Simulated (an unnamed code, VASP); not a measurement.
## Ga13P9O42 (amorphous 59Ga2O3-41P2O5 (mol %)): VASP beside the unnamed code

Aim: how closely do two programs agree when they are given the same cell, functional and k mesh? The cell is taken from a series of runs on this material, whose earlier steps may have relaxed, scaled, displaced or heated it; both programs get it as it stands.

Calculated with the unnamed code; plane waves, with VASP 6.6.1 beside it; PBE.

## 1. The structure

The cell holds 128 atoms: 26 Ga, 18 P and 84 O. Its edges and angles: a = 11.584 Å, b = 11.584 Å, c = 11.584 Å, α = 90.0°, β = 90.0°, γ = 90.0°. As first built, before any earlier steps moved the atoms or strained the cell (in the runner's words): 128 atoms (26 Fe, 18 P, 84 O) placed at random at 3.33 g/cm^3, melted at 5000 K for 10 ps at fixed volume with the Morse and Coulomb pair potential with partial charges (Pedone, Malavasi, Menziani, Cormack and Segre, J. Phys. Chem. B 110, 11780 (2006)). Quenched from 5000 K to 300 K at 100 K/ps and fixed volume, held 10 ps at zero pressure, then minimised at fixed cell. Then Fe was replaced by Ga and the cell scaled by 1.005 (the potential has no terms for the new elements, so the cell is a start for a DFT relaxation). The cell carries charge −1.

## 2. The unnamed code: single point, PBE

The unnamed code runs on its PAW soft_1 files.

A single point takes one fixed geometry, so differences don't come from the geometry; what else differs is listed under the comparison.

Contents of input.yaml:

```yaml
crystal:
  lattice:
    - [11.58385, 0.0, 0.0]
    - [0.0, 11.58385, 0.0]
    - [0.0, 0.0, 11.58385]
  atoms:
    - { symbol: Ga, position: [0.93849, 0.78308, 0.91424] }
    - { symbol: Ga, position: [0.66727, 0.81832, 0.8974] }
    - { symbol: Ga, position: [0.5751, 0.76591, 0.15202] }
    - { symbol: Ga, position: [0.95602, 0.19825, 0.45703] }
    - { symbol: Ga, position: [0.33811, 0.37952, 0.16827] }
    - { symbol: Ga, position: [0.17615, 0.41236, 0.74085] }
    - { symbol: Ga, position: [0.69815, 0.56313, 0.35572] }
    - { symbol: Ga, position: [0.173, 0.98154, 0.46374] }
    - { symbol: Ga, position: [0.64507, 0.47801, 0.71972] }
    - { symbol: Ga, position: [0.53759, 0.2451, 0.30323] }
    - { symbol: Ga, position: [0.2406, 0.20394, 0.36528] }
    - { symbol: Ga, position: [0.38792, 0.93637, 0.60065] }
    - { symbol: Ga, position: [0.89512, 0.33201, 0.96784] }
    - { symbol: Ga, position: [0.38619, 0.55028, 0.60956] }
    - { symbol: Ga, position: [0.12044, 0.64639, 0.65693] }
    - { symbol: Ga, position: [0.3944, 0.16643, 0.99341] }
    - { symbol: Ga, position: [0.41804, 0.83391, 0.39554] }
    - { symbol: Ga, position: [0.86784, 0.04262, 0.97572] }
    - { symbol: Ga, position: [0.76062, 0.11292, 0.62107] }
    - { symbol: Ga, position: [0.756, 0.79231, 0.40114] }
    - { symbol: Ga, position: [0.8019, 0.66677, 0.12632] }
    - { symbol: Ga, position: [0.60144, 0.72436, 0.61101] }
    - { symbol: Ga, position: [0.22263, 0.08709, 0.77247] }
    - { symbol: Ga, position: [0.14646, 0.07598, 0.0252] }
    - { symbol: Ga, position: [0.50362, 0.43601, 0.95614] }
    - { symbol: Ga, position: [0.09208, 0.72325, 0.14344] }
    - { symbol: P, position: [0.42885, 0.69522, 0.93712] }
    - { symbol: P, position: [0.58387, 0.01117, 0.42229] }
    - { symbol: P, position: [0.7006, 0.33622, 0.49139] }
    - { symbol: P, position: [0.37113, 0.27599, 0.61177] }
[... 92 atom lines left out ...]
    - { symbol: O, position: [0.67686, 0.67315, 0.47779] }
    - { symbol: O, position: [0.06239, 0.08841, 0.75878] }
    - { symbol: O, position: [0.6556, 0.14137, 0.74336] }
    - { symbol: O, position: [0.58597, 0.39624, 0.83519] }
    - { symbol: O, position: [0.39037, 0.89761, 0.24182] }
    - { symbol: O, position: [0.17905, 0.45252, 0.90123] }
total_charge: -1
kpoints:
  mp_grid: { grid: [1, 1, 1] }
hamiltonian:
  xc: pbe
  pseudopotentials: { kind: paw, paw: { folder: soft_1 } }
scf:
  occupations: { method: fermi_dirac, width: 0.01 }
  lower_state_search: "off"
output:
  forces: true
  stress: true
  populations: intrinsic
  dos:
    method: { smearing: { sigma: 0.08 } }
    de: 0.1
    projected: { site_lists: { Ga: [Ga], O: [O], P: [P] } }
  eigenvalues: true
  write_density: true
  write_potential: true
  volumetric_format: npy
magnetization:
  spin_polarized: true
  initial_magnetization: 1
```

The run is started by

```sh
$ dft run input.yaml --threads 4 --pin off --max-ram 15872MiB --backend cpu --events-out ev --progress --plain --runs-dir out
```

Numbers of over 12 decimals in the logs are rounded to 6 here.

The log of the run:

```text
Engine: dft, x86_64-unknown-linux-gnu
Pseudopotentials: kind: paw
Pseudopotential: Ga, paw, valence charge 13, recommended cutoff 420 eV (normal), soft_1/Ga.paw
Pseudopotential: P, paw, valence charge 5, recommended cutoff 420 eV (normal), soft_1/P.paw
Pseudopotential: O, paw, valence charge 6, recommended cutoff 420 eV (normal), soft_1/O.paw
Functional definition: PBE
  parameter kappa = 0.804
  parameter beta = 0.066725
  exchange = pbe_x(kappa = kappa, mu = beta*pi^2/3)
  correlation = pbe_c(beta = beta)
Crystal: 128 atoms, lattice volume = 1554.386 Å³
Basis set: ecut = 420 eV, 30551 PW (Γ), exchange–correlation on 160×160×160 points (8 copies of the dense FFT grid, shifted against one another)
Bands: 595, of which v1, the nominal top of the filled ones, is band 467 counted from 1 (466 counted from 0)
Symmetry: 1 space group operations
Space group: P1 (ITA 1), of the structure as read, at distance tolerance 1.2e-4 Å
Magnetic group: BNS 1.1 (UNI 1), of the structure as read, at distance tolerance 1.2e-4 Å
k-points: 1
Non-local potential: Ga, projectors of the file, l = 0: 2, l = 1: 2, l = 2: 3, l = 3: 1
Non-local potential: P, projectors of the file, l = 0: 2, l = 1: 2, l = 2: 1
Non-local potential: O, projectors of the file, l = 0: 2, l = 1: 2, l = 2: 1
PAW form: soft (Blöchl's): semilocal exchange-correlation on the pseudo side does not see the compensation charge
PAW one-centre angular grid: Ga, 590 points (default); XC on 64 Gauss nodes
PAW one-centre angular grid: P, 110 points (default); XC on 64 Gauss nodes
PAW one-centre angular grid: O, 110 points (default); XC on 64 Gauss nodes
Initial density: superposition of atomic densities (chi_scale 0.1, normalization cell, long waves kept (reshape's long-wave potential 0.86 eV rms))
Starting moments: Σ|m| = 1 μB on 128 of 128 sites
Initial wavefunctions: pseudopotential atomic-orbital guess
Functional: x = pbe(κ = 0.804, μ = 0.219515), c = pbe(β = 0.066725)
SCF iter   1: F=—  HF=-159716.379183 eV  |F-HF|=—  |Δ(HF+E_count)|=         —  Δρ=6.16e-2 (↑6.04e-2 ↓6.16e-2)  dr2=1.85e2  dr2_m=2.00e-2  M=1.000 μB ∫|m|=1.086 μB  β_m=1.00  ethr=3.10e-3  ⟨swp⟩=6.0  Hψ=5146  notcnv=0  defer=94
preconditioner: auto → Resta (q_TF=auto, 2.506 Å⁻¹)  ε∞=3.4  [insulator: Δε(μ)=0.849 eV  Ē_g=18.573 eV  σ=0.010 eV  W_gap=1.00  n_scr=436 (ndim 8)  ℏωp=28.8 eV  f_vac=0.064  D(μ)=0.00/eV (n_scr^D=0)  ε∞_Penn≈3.4]
spin=Collinear: Resta preconditioning applied to the charge; magnetization (m = ρ↑ − ρ↓) channel mixes plain (no charge-response kernel on spin).
SCF iter   2: F=—  HF=-159678.015152 eV  |F-HF|=—  |Δ(HF+E_count)|=         —  Δρ=3.61e-2 (↑3.60e-2 ↓3.61e-2)  dr2=6.41e1  dr2_m=1.15e-3  M=0.860 μB ∫|m|=0.992 μB  β_m=0.30  ethr=3.10e-3  ⟨swp⟩=2.0  Hψ=2284  notcnv=0  defer=242
Mixer restart at iter 2: flushing history
SCF iter   3: F=—  HF=-159666.282587 eV  |F-HF|=—  |Δ(HF+E_count)|=    1.17e1  Δρ=2.41e-2 (↑2.41e-2 ↓2.41e-2)  dr2=2.77e1  dr2_m=1.57e-3  M=0.826 μB ∫|m|=0.957 μB  β_m=0.30  ethr=3.10e-3  ⟨swp⟩=3.5  Hψ=1897  notcnv=0  defer=242
SCF iter   4: F=—  HF=-159657.572523 eV  |F-HF|=—  |Δ(HF+E_count)|=    8.71e0  Δρ=8.20e-3 (↑8.20e-3 ↓8.12e-3)  dr2=2.59e0  dr2_m=2.37e-3  M=0.756 μB ∫|m|=0.884 μB  β_m=0.30  ethr=2.97e-3  ⟨swp⟩=4.0  Hψ=2292  notcnv=0  defer=242
SCF iter   5: F=—  HF=-159656.977421 eV  |F-HF|=—  |Δ(HF+E_count)|=   5.95e-1  Δρ=2.34e-3 (↑2.23e-3 ↓2.34e-3)  dr2=2.92e-1  dr2_m=1.55e-3  M=0.728 μB ∫|m|=0.851 μB  β_m=0.30  ethr=2.77e-4  ⟨swp⟩=4.0  Hψ=1766  notcnv=0  defer=242
SCF iter   6: F=—  HF=-159657.057009 eV  |F-HF|=—  |Δ(HF+E_count)|=   7.96e-2  Δρ=1.92e-3 (↑1.86e-3 ↓1.92e-3)  dr2=1.48e-1  dr2_m=8.49e-4  M=0.719 μB ∫|m|=0.839 μB  β_m=0.30  ethr=3.13e-5  ⟨swp⟩=3.0  Hψ=1158  notcnv=0  defer=242
SCF iter   7: F=—  HF=-159657.146546 eV  |F-HF|=—  |Δ(HF+E_count)|=   8.95e-2  Δρ=6.31e-4 (↑5.62e-4 ↓6.31e-4)  dr2=1.77e-2  dr2_m=4.45e-4  M=0.705 μB ∫|m|=0.823 μB  β_m=0.30  ethr=1.58e-5  ⟨swp⟩=3.5  Hψ=1907  notcnv=0  defer=242
SCF iter   8: F=—  HF=-159657.150141 eV  |F-HF|=—  |Δ(HF+E_count)|=   3.60e-3  Δρ=3.39e-4 (↑3.39e-4 ↓2.96e-4)  dr2=4.29e-3  dr2_m=2.58e-4  M=0.695 μB ∫|m|=0.811 μB  β_m=0.30  ethr=1.90e-6  ⟨swp⟩=2.0  Hψ=1604  notcnv=0  defer=242
Mixer restart at iter 8: flushing history
spin-set hold released at iteration 8 (site moments contracting): the magnetisation degrees of freedom join the quasi-Newton model from the next iteration; the mixer history was flushed
SCF iter   9: F=—  HF=-159657.151935 eV  |F-HF|=—  |Δ(HF+E_count)|=   1.79e-3  Δρ=2.28e-4 (↑2.28e-4 ↓2.02e-4)  dr2=2.06e-3  dr2_m=1.49e-4  M=0.687 μB ∫|m|=0.802 μB  β_m=0.63  ethr=4.60e-7  ⟨swp⟩=2.5  Hψ=1715  notcnv=0  defer=242
SCF iter  10: F=—  HF=-159657.155333 eV  |F-HF|=—  |Δ(HF+E_count)|=   3.40e-3  Δρ=9.07e-5 (↑9.07e-5 ↓7.18e-5)  dr2=3.35e-4  dr2_m=1.18e-5  M=0.662 μB ∫|m|=0.772 μB  β_m=0.67  ethr=2.21e-7  ⟨swp⟩=2.5  Hψ=1751  notcnv=0  defer=242
[...]
--- intrinsic populations: 128 sites ---
  site symbol       q [e]    m [muB]
     0     Ga     11.9388     0.0092
     1     Ga     11.9543     0.0190
     2     Ga     11.9425     0.0238
     3     Ga     11.9445     0.0052
     4     Ga     11.9094     0.0142
     5     Ga     11.9297     0.0228
     6     Ga     11.9338     0.0111
     7     Ga     11.9344     0.0154
     8     Ga     11.9107     0.0087
     9     Ga     11.8983     0.0178
    10     Ga     11.9486     0.0253
    11     Ga     11.9468     0.0088
    12     Ga     11.8901     0.0057
    13     Ga     11.9084     0.0226
    14     Ga     11.8978     0.0138
    15     Ga     11.9028     0.0187
    16     Ga     11.9517     0.0131
    17     Ga     11.9260     0.0150
    18     Ga     11.9062     0.0041
    19     Ga     11.9455     0.0051
    20     Ga     11.9337     0.0315
    21     Ga     11.9334     0.0177
    22     Ga     11.9593     0.0172
    23     Ga     11.9528     0.0122
[...]
120      O      6.8104     0.0008
   121      O      6.7610     0.0014
   122      O      6.7467     0.0023
   123      O      6.8015     0.0018
   124      O      6.7938     0.0008
   125      O      6.7607     0.0033
   126      O      6.7959     0.0019
   127      O      6.8197     0.0022
  spilling = -0.000000 (of n_electrons = 933.000000)
```

It took 91 s on 4 threads of Intel Xeon Platinum 8488C (Sapphire Rapids), shared host; peak memory 4.5 GiB.

## 3. VASP: single point, PBE

The same cell, functional, mesh and smearing now go to VASP, with its own data sets.

Lines of VASP's logs that name or quote its potential files are left out.

Contents of INCAR:

```
SYSTEM = Ga13P9O42
PREC = Accurate
ENCUT = 600
EDIFF = 1E-06
NELM = 200
ISMEAR = -1
SIGMA = 0.01
LREAL = Auto
ALGO = Normal
GGA = PE
NELECT = 933
NBANDS = 560
ISPIN = 2
MAGMOM = 0 0 0.01 0 0 0.01 0 0 0 0 0.01 0 0 0 0 0 0 0 0 0 0.01 0 0 0 0 0 0 0 0 0 0 0 0 0 0 0 0 0 0 0 0 0 0 0 0 0 0 0 0 0 0 0 0 0 0 0 0 0 0 0 0 0 0 0 0 0 0 0 0 0 0 0 0 0 0 0 0 0 0 0 0 0 0 0 0 0 0 0 0 0 0 0 0 0 0 0 0 0 0 0 0 0 0 0 0 0 0 0 0 0 0 0 0 0 0 0 0 0 0 0 0 0 0 0 0 0 0 0
LORBIT = 11
LWAVE = .FALSE.
LCHARG = .FALSE.
ISIF = 2
LASPH = .TRUE.
GGA_COMPAT = .FALSE.
NCORE = 4
```

Contents of POSCAR:

```
Ga13P9O42
1.0
   11.5838500000      0.0000000000      0.0000000000
    0.0000000000     11.5838500000      0.0000000000
    0.0000000000      0.0000000000     11.5838500000
Ga P O
26 18 84
Direct
    0.9384900000      0.7830800000      0.9142400000
    0.6672700000      0.8183200000      0.8974000000
    0.5751000000      0.7659100000      0.1520200000
    0.9560200000      0.1982500000      0.4570300000
    0.3381100000      0.3795200000      0.1682700000
    0.1761500000      0.4123600000      0.7408500000
    0.6981500000      0.5631300000      0.3557200000
    0.1730000000      0.9815400000      0.4637400000
    0.6450700000      0.4780100000      0.7197200000
    0.5375900000      0.2451000000      0.3032300000
    0.2406000000      0.2039400000      0.3652800000
    0.3879200000      0.9363700000      0.6006500000
    0.8951200000      0.3320100000      0.9678400000
    0.3861900000      0.5502800000      0.6095600000
    0.1204400000      0.6463900000      0.6569300000
    0.3944000000      0.1664300000      0.9934100000
    0.4180400000      0.8339100000      0.3955400000
    0.8678400000      0.0426200000      0.9757200000
    0.7606200000      0.1129200000      0.6210700000
    0.7560000000      0.7923100000      0.4011400000
    0.8019000000      0.6667700000      0.1263200000
    0.6014400000      0.7243600000      0.6110100000
    0.2226300000      0.0870900000      0.7724700000
    0.1464600000      0.0759800000      0.0252000000
    0.5036200000      0.4360100000      0.9561400000
    0.0920800000      0.7232500000      0.1434400000
    0.4288500000      0.6952200000      0.9371200000
    0.5838700000      0.0111700000      0.4222900000
    0.7006000000      0.3362200000      0.4913900000
    0.3711300000      0.2759900000      0.6117700000
[... 92 atom lines left out ...]
    0.6768600000      0.6731500000      0.4777900000
    0.0623900000      0.0884100000      0.7587800000
    0.6556000000      0.1413700000      0.7433600000
    0.5859700000      0.3962400000      0.8351900000
    0.3903700000      0.8976100000      0.2418200000
    0.1790500000      0.4525200000      0.9012300000
```

Contents of KPOINTS:

```
Automatic mesh
0
Gamma
1 1 1
0 0 0
```

The projector-augmented-wave data sets are Ga_d, P and O (PBE family, release 64).

The run is started by

```sh
$ mpirun -np 16 vasp_gam
```

The log of the run:

```text
[banner, memory and clock lines left out]
running   16 mpi-ranks, on    1 nodes
[...]
LDA part: xc-table for (Slater+PW92), standard interpolation
 POSCAR, INCAR and KPOINTS ok, starting setup
[...]
entering main loop
       N       E                     dE             d eps       ncg     rms          rms(c)
DAV:   1     0.282763566593E+05    0.28276E+05   -0.37521E+05  2280   0.307E+03
DAV:   2     0.646992690279E+04   -0.21806E+05   -0.20710E+05  2240   0.962E+02
DAV:   3    -0.706136522182E+02   -0.65405E+04   -0.61361E+04  3072   0.389E+02
DAV:   4    -0.913102869472E+03   -0.84249E+03   -0.82895E+03  3104   0.146E+02
DAV:   5    -0.956183479213E+03   -0.43081E+02   -0.42537E+02  3040   0.359E+01BRMIX: very serious problems
 the old and the new charge density differ
 old charge density:   932.00000 new  933.00000
    0.101E+02
DAV:   6    -0.829575863431E+03    0.12661E+03   -0.46599E+02  3920   0.655E+01    0.482E+01
DAV:   7    -0.832590574843E+03   -0.30147E+01   -0.63474E+01  2608   0.133E+01    0.178E+01
DAV:   8    -0.832490700220E+03    0.99875E-01   -0.88618E+00  3616   0.975E+00    0.477E+00
DAV:   9    -0.832463453590E+03    0.27247E-01   -0.13613E+00  3624   0.847E+00    0.223E+00
[...]
DAV:  20    -0.832539029716E+03   -0.91574E-05   -0.24866E-05  2592   0.132E-02    0.140E-02
DAV:  21    -0.832539028254E+03    0.14618E-05   -0.23945E-06  1808   0.441E-03    0.142E-02
DAV:  22    -0.832539029193E+03   -0.93816E-06   -0.51008E-07  1456   0.284E-03
   1 F= -.83253903E+03 E0= -.83253248E+03  d E =-.130909E-01  mag=     0.2446
```

From OUTCAR (step 3):

```text
 magnetization (x)
# of ion       s       p       d       tot
------------------------------------------
    1        0.002   0.000   0.000   0.003
    2        0.005   0.001   0.000   0.006
    3        0.006   0.001   0.000   0.007
    4        0.001   0.000   0.000   0.001
    5        0.003   0.000   0.000   0.004
    6        0.007   0.000   0.000   0.007
    7        0.003   0.000   0.000   0.003
    8        0.003   0.001   0.000   0.004
    9        0.002   0.000   0.000   0.002
   10        0.004   0.001  -0.000   0.005
   11        0.006   0.001   0.000   0.008
   12        0.002   0.000   0.000   0.002
   13        0.001   0.000  -0.000   0.001
[...]
--------------------------------------------------
tot          0.161   0.028   0.002   0.191

[... 2 further parts left out ...]
[key lines of the parts left out:]
E-fermi :   4.7577
```

The run ends at a pressure of 2.37 GPa, with forces up to 0.17 eV/Å.

## 4. Side by side

Known differences besides the potentials themselves: VASP starts from the moments at which the unnamed code ended; the cutoff is 420 eV in the unnamed code and 600 eV in VASP (PREC = Accurate, projectors in real space). Total energies have different zeros and are not compared.

The two programs side by side:

```csv
quantity,unnamed code,VASP,difference
total moment (μB),0.60,0.24,+0.36
```

Forces on 7 of the 128 atoms, those with the largest forces and the largest differences (eV/Å; atoms numbered as in POSCAR):

| atom | unnamed code x, y, z | VASP x, y, z |
| --- | --- | --- |
| P30 | 0.034, 0.011, -0.026 | 0.124, -0.001, -0.118 |
| O63 | -0.003, 0.006, 0.012 | 0.053, -0.056, -0.102 |
| O71 | -0.016, 0.003, -0.011 | -0.067, 0.059, 0.098 |
| O81 | -0.008, -0.001, 0.001 | -0.070, -0.114, 0.002 |
| O93 | -0.023, 0.014, 0.001 | 0.006, 0.056, 0.132 |
| O110 | -0.002, 0.007, 0.006 | -0.010, 0.029, 0.123 |
| O120 | 0.004, 0.002, -0.002 | -0.061, -0.111, -0.008 |

The forces differ by 47 meV/Å r.m.s., where the r.m.s. force is 0.011 eV/Å in the unnamed code and 0.046 eV/Å in VASP: the atoms lie near their places of rest in the unnamed code, so a percentage would say little (all taken over all components). The cell carries a charge of -1 e against a uniform background, so its pressure also hangs on how the neutralising background is counted, and in a defect's cell a gap may be the spacing between its levels.

## 5. What came out

* r.m.s. force difference (single point, PBE): 47 meV/Å

What this shows: The r.m.s. force difference is 47 meV/Å (single point, PBE), beyond the 12 meV/Å picked in this series as the mark of a large difference. The single point, PBE pair compares unlike magnetic states, so its differences don't measure the programs. What causes the difference of the single point, PBE pair stays open here. Such differences can come from data sets, numerical settings and the points named under the comparisons, not from the functional's error against experiment.

[Lines on the potential files, build, host, timing and source positions are cut from VASP's logs without a mark.]

[Logs are printed without paths, hosts, clocks, repeated set-up lines and the standing remarks that a program may print on its own settings, such as how far it seeks lower states.]

[Hosts, paths, dates, database ids (printed as entryN), source tags and the programs' standing remarks are cut or masked in the printed files.]

[VASP runs that did not converge can be left out without a line of their own.]
